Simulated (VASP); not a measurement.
# GaFe3 (Fm-3m) in VASP: a series of runs, part 2 of 2

VASP 6.6.1. Earlier steps stand in the parts before.

## 3. Single point, PBEsol (12.57 Å³/atom)

This run uses another cell than the first one, of 12.57 Å³/atom.

INCAR reads:

```
SYSTEM = GaFe3
PREC = Accurate
ENCUT = 520
EDIFF = 1E-7
ISMEAR = -1
SIGMA = 0.03
LREAL = .False.
LASPH = .True.
NELM = 60
ALGO = Normal
ISIF = 2
LWAVE = .False.
LCHARG = .False.
GGA = PS
NBANDS = 26
```

KPOINTS reads:

```
regular mesh
0
Gamma
  8 8 8
  0 0 0
```

POSCAR reads:

```
GaFe3
1.0
    0.0000000000      2.9296456531      2.9296456531
    2.9296456531      0.0000000000      2.9296456531
    2.9296456531      2.9296456531      0.0000000000
Ga Fe
1 3
Direct
    0.0000000000      0.0000000000      0.0000000000
    0.5000000000      0.5000000000      0.5000000000
    0.7500000000      0.7500000000      0.7500000000
    0.2500000000      0.2500000000      0.2500000000
```

Potentials or basis: VASP PAW PBE potentials, release 64 (Ga_d, Fe).

The run is started by

```sh
$ cat potpaw_PBE.64/Ga_d/POTCAR potpaw_PBE.64/Fe/POTCAR > POTCAR
$ mpirun -np 1 vasp_std > vasp.out
```

OUTCAR:

```text
SYSTEM = GaFe3
   PREC = Accurate
   ENCUT = 520
   EDIFF = 1E-7
   ISMEAR = -1
   LREAL = .False.
   LASPH = .True.
   NELM = 60
   ISIF = 2
   GGA = PS

 ion  position               nearest neighbor table
   1  0.000  0.000  0.000-   3 2.54   4 2.54   3 2.54   3 2.54   3 2.54   4 2.54   4 2.54   4 2.54
                             2 2.93   2 2.93   2 2.93   2 2.93   2 2.93   2 2.93
   2  0.500  0.500  0.500-   3 2.54   4 2.54   4 2.54   4 2.54   4 2.54   3 2.54   3 2.54   3 2.54
                             1 2.93   1 2.93   1 2.93   1 2.93   1 2.93   1 2.93
   3  0.750  0.750  0.750-   1 2.54   2 2.54   2 2.54   2 2.54   2 2.54   1 2.54   1 2.54   1 2.54
                             4 2.93   4 2.93   4 2.93   4 2.93   4 2.93   4 2.93
   4  0.250  0.250  0.250-   1 2.54   2 2.54   1 2.54   1 2.54   1 2.54   2 2.54   2 2.54   2 2.54
                             3 2.93   3 2.93   3 2.93   3 2.93   3 2.93   3 2.93

  LATTYP: Found a face centered cubic cell.
 ALAT       =     5.8592913062

  Lattice vectors:

 A1 = (   0.0000000000,   2.9296456531,   2.9296456531)
 A2 = (   2.9296456531,   0.0000000000,   2.9296456531)
 A3 = (   2.9296456531,   2.9296456531,   0.0000000000)

Analysis of symmetry for initial positions (statically):
=====================================================================
 Subroutine PRICEL returns:
 Original cell was already a primitive cell.

 Routine SETGRP: Setting up the symmetry group for a
 face centered cubic supercell.

 Subroutine GETGRP returns: Found 48 space group operations
 (whereof 48 operations were pure point group operations)
 out of a pool of 48 trial point group operations.

The static configuration has the point symmetry O_h .

Analysis of symmetry for dynamics (positions and initial velocities):
=====================================================================
 Subroutine PRICEL returns:
 Original cell was already a primitive cell.

 Routine SETGRP: Setting up the symmetry group for a
 face centered cubic supercell.

 Subroutine GETGRP returns: Found 48 space group operations
 (whereof 48 operations were pure point group operations)
 out of a pool of 48 trial point group operations.

The dynamic configuration has the point symmetry O_h .

 Subroutine INISYM returns: Found 48 space group operations
 (whereof 48 operations are pure point group operations),
 and found     1 'primitive' translations

----------------------------------------------------------------------------------------

                                     Primitive cell

  volume of cell :      50.2893

  direct lattice vectors                    reciprocal lattice vectors
     0.000000000  2.929645653  2.929645653    -0.170669104  0.170669104  0.170669104
     2.929645653  0.000000000  2.929645653     0.170669104 -0.170669104  0.170669104
     2.929645653  2.929645653  0.000000000     0.170669104  0.170669104 -0.170669104

  length of vectors
     4.143144616  4.143144616  4.143144616     0.295607560  0.295607560  0.295607560

  position of ions in fractional coordinates (direct lattice)
     0.000000000  0.000000000  0.000000000
     0.500000000  0.500000000  0.500000000
     0.750000000  0.750000000  0.750000000
     0.250000000  0.250000000  0.250000000

  ion indices of the primitive-cell ions
   primitive index   ion index
                 1           1
                 2           2
                 3           3
[... 28 lines left out ...]
 Following reciprocal coordinates:
            Coordinates               Weight
  0.000000  0.000000  0.000000      1.000000
  0.125000  0.000000  0.000000      8.000000
  0.250000  0.000000  0.000000      8.000000
  0.375000  0.000000  0.000000      8.000000
  0.500000  0.000000  0.000000      4.000000
  0.125000  0.125000  0.000000      6.000000
[... 16 lines left out ...]
  0.500000  0.250000  0.125000     48.000000
 -0.375000  0.250000  0.125000     24.000000
 [... further k-points ...]
   k-points           NKPTS =     29   k-points in BZ     NKDIM =     29   number of bands    NBANDS=     26
   number of dos      NEDOS =    301   number of ions     NIONS =      4
   total plane-waves  NPLWV =  32768
   dimension x,y,z NGX =    32 NGY =   32 NGZ =   32
   dimension x,y,z NGXF=    64 NGYF=   64 NGZF=   64
   ions per type =               1   3
   NGX,Y,Z   is equivalent  to a cutoff of  12.84, 12.84, 12.84 a.u.
   NGXF,Y,Z  is equivalent  to a cutoff of  25.68, 25.68, 25.68 a.u.
 SYSTEM =  GaFe3
   PREC   = accura    normal or accurate (medium, high low for compatibility)
   ISTART =      0    job   : 0-new  1-cont  2-samecut
   ICHARG =      2    charge: 1-file 2-atom 10-const
   ISPIN  =      1    spin polarized calculation?
   LNONCOLLINEAR =      F non collinear calculations
   LSORBIT =      F    spin-orbit coupling
   LASPH  =      T    aspherical Exc in radial PAW
   ENCUT  =  520.0 eV  38.22 Ry    6.18 a.u.   7.70  7.70  7.70*2*pi/ulx,y,z
   NELM   =     60;   NELMIN=  2; NELMDL= -5     # of ELM steps
   EDIFF  = 0.1E-06   stopping-criterion for ELM
   LREAL  =      F    real-space projection
   EDIFFG = 0.1E-05   stopping-criterion for IOM
   NSW    =      0    number of steps for IOM
   IBRION =     -1    ionic relax: 0-MD 1-quasi-New 2-CG
   NFREE  =      0    steps in history (QN), initial steepest desc. (CG)
   ISIF   =      2    stress and relaxation
   ISYM   =      2    0-nonsym 1-usesym 2-fastsym
   POTIM  = 0.5000    time-step for ionic-motion
   TEBEG  =    0.0;   TEEND  =   0.0 temperature during run
   PSTRESS=    0.0 pullay stress
   NELECT =      37.0000    total number of electrons
   NUPDOWN=      -1.0000    fix difference up-down
   EMIN   =  10.00;   EMAX   =-10.00  energy-range for DOS
   EFERMI =   0.00;   METHOD = LEGACY
   ISMEAR =    -1;   SIGMA  =   0.03  broadening in eV -4-tet -1-fermi 0-gaus
   EFERMI_NEDOS =   21; number of points for ismear=-14 and -15
   IALGO  =     38    algorithm
   IMIX   =      4    mixing-type and parameters
     AMIX     =   0.40;   BMIX     =  1.00
     AMIX_MAG =   1.60;   BMIX_MAG =  1.00
  volume/ion in A,a.u.               =      12.57        84.84
  Fermi-wavevector in a.u.,A,eV,Ry     =   1.477918  2.792860 29.718408  2.184241
  Thomas-Fermi vector in A             =   2.592263
   LORBIT       =      0    0 simple, 1 ext, 2 COOP (PROOUT), +10 PAW based schemes
   GGA     = PS    functional components
   LHFCALC =     F    Hartree Fock is set to
   AEXX    =    0.0000 exact exchange contribution
   IVDW    =     0    specifies the selected vdW correction
   LEPSILON=     F    determine dielectric tensor
   LRPA    =     F    only Hartree local field effects (RPA)
 non-spin polarized calculation
  energy-cutoff  :      520.00
  volume of cell :       50.29
 maximum number of plane-waves:      1366
   NGX = 15   NGY = 15   NGZ = 15

 number of electron      37.0000016 magnetization

 Free energy of the ion-electron system (eV)
  ---------------------------------------------------
  ext. energy  EPLUGINS =         0.00000000
  ---------------------------------------------------
  free energy    TOTEN  =       -29.02311952 eV

  energy without entropy =      -28.98656907  energy(sigma->0) =      -29.00484430

 E-fermi :   5.8414     XC(G=0): -12.8981

 val. band max:        5.8404583180   @ k =  -0.3750   0.5000   0.1250
 cond. band min:       5.8474498319   @ k =   0.5000   0.2500   0.1250
 fundamental gap:      0.0069915140
 Fermi energy:         5.8414392984

 k-point     1 :       0.0000    0.0000    0.0000
  band No.  band energies     occupation
      1      -8.4555      2.00000
      2      -8.4555      2.00000
      3      -8.4555      2.00000
      4      -8.4149      2.00000
      5      -8.4149      2.00000
      6      -4.0315      2.00000
[... 685 lines left out ...]
     25      11.4714      0.00000
     26      12.4552      0.00000

 [... further k-points ...]

------------------------ aborting loop because EDIFF is reached ----------------------------------------

  FORCE on cell =-STRESS in cart. coord.  units (eV):
  Direction    XX          YY          ZZ          XY          YZ          ZX
  --------------------------------------------------------------------------------------
  -------------------------------------------------------------------------------------
  Total       -8.4902651     -8.4902651     -8.4902651     -0.0000000      0.0000000     -0.0000000
  in kB     -270.4933266   -270.4933266   -270.4933266     -0.0000000      0.0000000     -0.0000000
  external PRESSURE =    -270.4933266 kB  Pullay stress =       0.0000000 kB

 VOLUME and BASIS-vectors are now :
 -----------------------------------------------------------------------------
  energy-cutoff  :      520.00
  volume of cell :       50.29
      direct lattice vectors                 reciprocal lattice vectors
     0.000000000  2.929645653  2.929645653    -0.170669104  0.170669104  0.170669104
     2.929645653  0.000000000  2.929645653     0.170669104 -0.170669104  0.170669104
     2.929645653  2.929645653  0.000000000     0.170669104  0.170669104 -0.170669104

 POSITION                                       TOTAL-FORCE (eV/Angst)
 -----------------------------------------------------------------------------------
      0.00000      0.00000      0.00000        -0.000000     -0.000000     -0.000000
      2.92965      2.92965      2.92965        -0.000000     -0.000000     -0.000000
      4.39447      4.39447      4.39447        -0.000000     -0.000000      0.000000
      1.46482      1.46482      1.46482         0.000000      0.000000     -0.000000
 -----------------------------------------------------------------------------------
    total drift:                                0.000000     -0.000000      0.000000

  FREE ENERGIE OF THE ION-ELECTRON SYSTEM (eV)
  ---------------------------------------------------
  free  energy   TOTEN  =       -29.0231195196 eV

  energy  without entropy=      -28.9865690744  energy(sigma->0) =      -29.00484430
```

stdout:

```text
POSCAR found type information on POSCAR GaFe
 POSCAR found :  2 types and       4 ions
 scaLAPACK will be used
 -----------------------------------------------------------------------------
|                                                                             |
|                                                                             |
|     You enforced a specific xc type in the INCAR file but a different       |
|     I HOPE YOU KNOW WHAT YOU ARE DOING!                                     |
|                                                                             |
 -----------------------------------------------------------------------------

 LDA part: xc-table for (Slater+PW92), standard interpolation
 POSCAR, INCAR and KPOINTS ok, starting setup
 FFT: planning ... GRIDC
 FFT: planning ... GRID_SOFT
 FFT: planning ... GRID
 WAVECAR not read
 entering main loop
```

Wall time 40 s (1 thread of Intel Xeon Platinum 8259CL at 2.50GHz (Skylake/Cascade Lake), shared host); peak memory 0.19 GiB.

Results:

```
Free energy            : -29.0231 eV
Pressure               : -27.0 GPa
Band gap on the k mesh : zero (an odd number of electrons rules out a gap without spin polarisation)
```

Caveat: the cell stands under tension; the PAW data sets were made with another functional, which shifts forces and pressure a little; the run has no spin polarisation. Spin polarisation is off, so any magnetic state and its effect on volume and gap are missing.

## 4. Single point, PBEsol (13.30 Å³/atom)

This run uses another cell than the first one, of 13.30 Å³/atom.

INCAR reads:

```
ALGO = Normal ; EDIFF = 1E-7
ENCUT = 520 ; GGA = PS
ISIF = 2 ; ISMEAR = -1
LASPH = T ; LCHARG = T
LELF = T ; LREAL = F
LVHAR = T ; LWAVE = F
NBANDS = 26 ; NELM = 60
PREC = Accurate ; SIGMA = 0.03
```

KPOINTS reads:

```
k-points
0
Gamma
  8 8 8
```

POSCAR reads:

```
GaFe3
1.0
    0.0000000000      2.9849349882      2.9849349882
    2.9849349882      0.0000000000      2.9849349882
    2.9849349882      2.9849349882      0.0000000000
Ga Fe
1 3
Direct
    0.0000000000      0.0000000000      0.0000000000
    0.5000000000      0.5000000000      0.5000000000
    0.7500000000      0.7500000000      0.7500000000
    0.2500000000      0.2500000000      0.2500000000
```

The run is started by

```sh
$ cat potpaw_PBE.64/Ga_d/POTCAR potpaw_PBE.64/Fe/POTCAR > POTCAR
$ mpirun -np 1 vasp_std > vasp.out
```

It took 40 s on 1 thread of Intel Xeon Platinum 8259CL at 2.50GHz (Skylake/Cascade Lake), shared host; peak memory 0.19 GiB.

Results (log left out):

| Quantity | Value |
| --- | --- |
| Free energy | -28.4821 eV |
| Pressure | -32.3 GPa |
| Band gap on the k mesh | zero (an odd number of electrons rules out a gap without spin polarisation) |

Levels at points of the mesh, in eV from the Fermi level:
| k point | band 16 | band 17 | band 18 | band 19 | band 20 | band 21 |
| --- | --- | --- | --- | --- | --- | --- |
| (0.00, 0.00, 0.00) | 0.02 | 0.02 | 0.07 | 0.07 | 0.22 | 0.22 |
| (0.50, 0.00, 0.00) | -0.84 | -0.76 | 0.00 | 0.00 | 0.13 | 0.13 |
| (0.50, 0.50, 0.00) | -0.66 | -0.66 | -0.22 | -0.10 | -0.05 | 0.19 |

Caveat: the cell stands under tension; the PAW data sets were made with another functional, which shifts forces and pressure a little; the run has no spin polarisation.

## 5. Single point, PBEsol (15.11 Å³/atom)

This run uses another cell than the first one, of 15.11 Å³/atom.

INCAR reads:

```
SYSTEM = GaFe3
PREC     = Accurate       ! precision mode
ENCUT    = 520            ! plane-wave cutoff, eV
EDIFF    = 1E-7           ! SCF threshold, eV
ISMEAR   = -1             ! smearing method
SIGMA    = 0.03           ! smearing width, eV
LREAL    = .False.        ! projectors in reciprocal space
LASPH    = .True.         ! aspherical terms in the spheres
NELM     = 60             ! most SCF steps
ALGO     = Normal         ! electronic algorithm
ISIF     = 2              ! what is computed and relaxed
LWAVE    = .False.        ! write WAVECAR
LCHARG   = .False.        ! write CHGCAR
GGA      = PS             ! functional
NBANDS   = 26             ! bands
```

KPOINTS reads:

```
regular mesh
0
Gamma
  8 8 8
  0 0 0
```

POSCAR reads:

```
GaFe3
1.0
    0.0000000000      3.1148752115      3.1148752115
    3.1148752115      0.0000000000      3.1148752115
    3.1148752115      3.1148752115      0.0000000000
Ga Fe
1 3
Direct
    0.0000000000      0.0000000000      0.0000000000
    0.5000000000      0.5000000000      0.5000000000
    0.7500000000      0.7500000000      0.7500000000
    0.2500000000      0.2500000000      0.2500000000
```

The run is started by

```sh
$ cat potpaw_PBE.64/Ga_d/POTCAR potpaw_PBE.64/Fe/POTCAR > POTCAR
$ mpirun -np 1 vasp_std > vasp.out
```

Wall time 67 s (1 thread of Intel Xeon Platinum 8259CL at 2.50GHz (Skylake/Cascade Lake), shared host); peak memory 0.22 GiB.

Results (log left out):

```
Free energy            : -26.8512 eV
Pressure               : -38.4 GPa
Band gap on the k mesh : zero (an odd number of electrons rules out a gap without spin polarisation)
```

Levels at points of the mesh, in eV from the Fermi level:
```tsv
k point	band 15	band 16	band 17	band 18	band 19	band 20	band 21	band 22
(0.00, 0.00, 0.00)	0.02	0.02	0.02	0.06	0.06	0.18	0.18	2.98
(0.50, 0.00, 0.00)	-0.69	-0.69	-0.65	0.00	0.00	0.11	0.11	0.37
(0.50, 0.50, 0.00)	-0.68	-0.51	-0.51	-0.17	-0.09	-0.07	0.16	0.32
```

Caveat: the cell stands under tension; the PAW data sets were made with another functional, which shifts forces and pressure a little; the run has no spin polarisation. Spin polarisation is off, so any magnetic state and its effect on volume and gap are missing.

## 6. The runs side by side

| cell | gap on the mesh (eV) | pressure (GPa) |
| --- | --- | --- |
| a = 4.089 Å, angles 60.0°, 4 atoms | none | -22.1 |
| a = 4.143 Å, angles 60.0°, 4 atoms | none | -27.0 |
| a = 4.221 Å, angles 60.0°, 4 atoms | none | -32.3 |
| a = 4.405 Å, angles 60.0°, 4 atoms | none | -38.4 |

Alike in all rows: task single point; level PBEsol; potentials or basis VASP PAW PBE potentials, release 64 (Ga_d, Fe); no spin polarisation; k mesh 8 × 8 × 8; cutoff (eV) 520; smearing fermi-dirac 0.03 eV.

Caveats: the cell stands under tension; the PAW data sets were made with another functional, which shifts forces and pressure a little; the run has no spin polarisation.

Absolute energies hang on the potentials; compare differences alone.
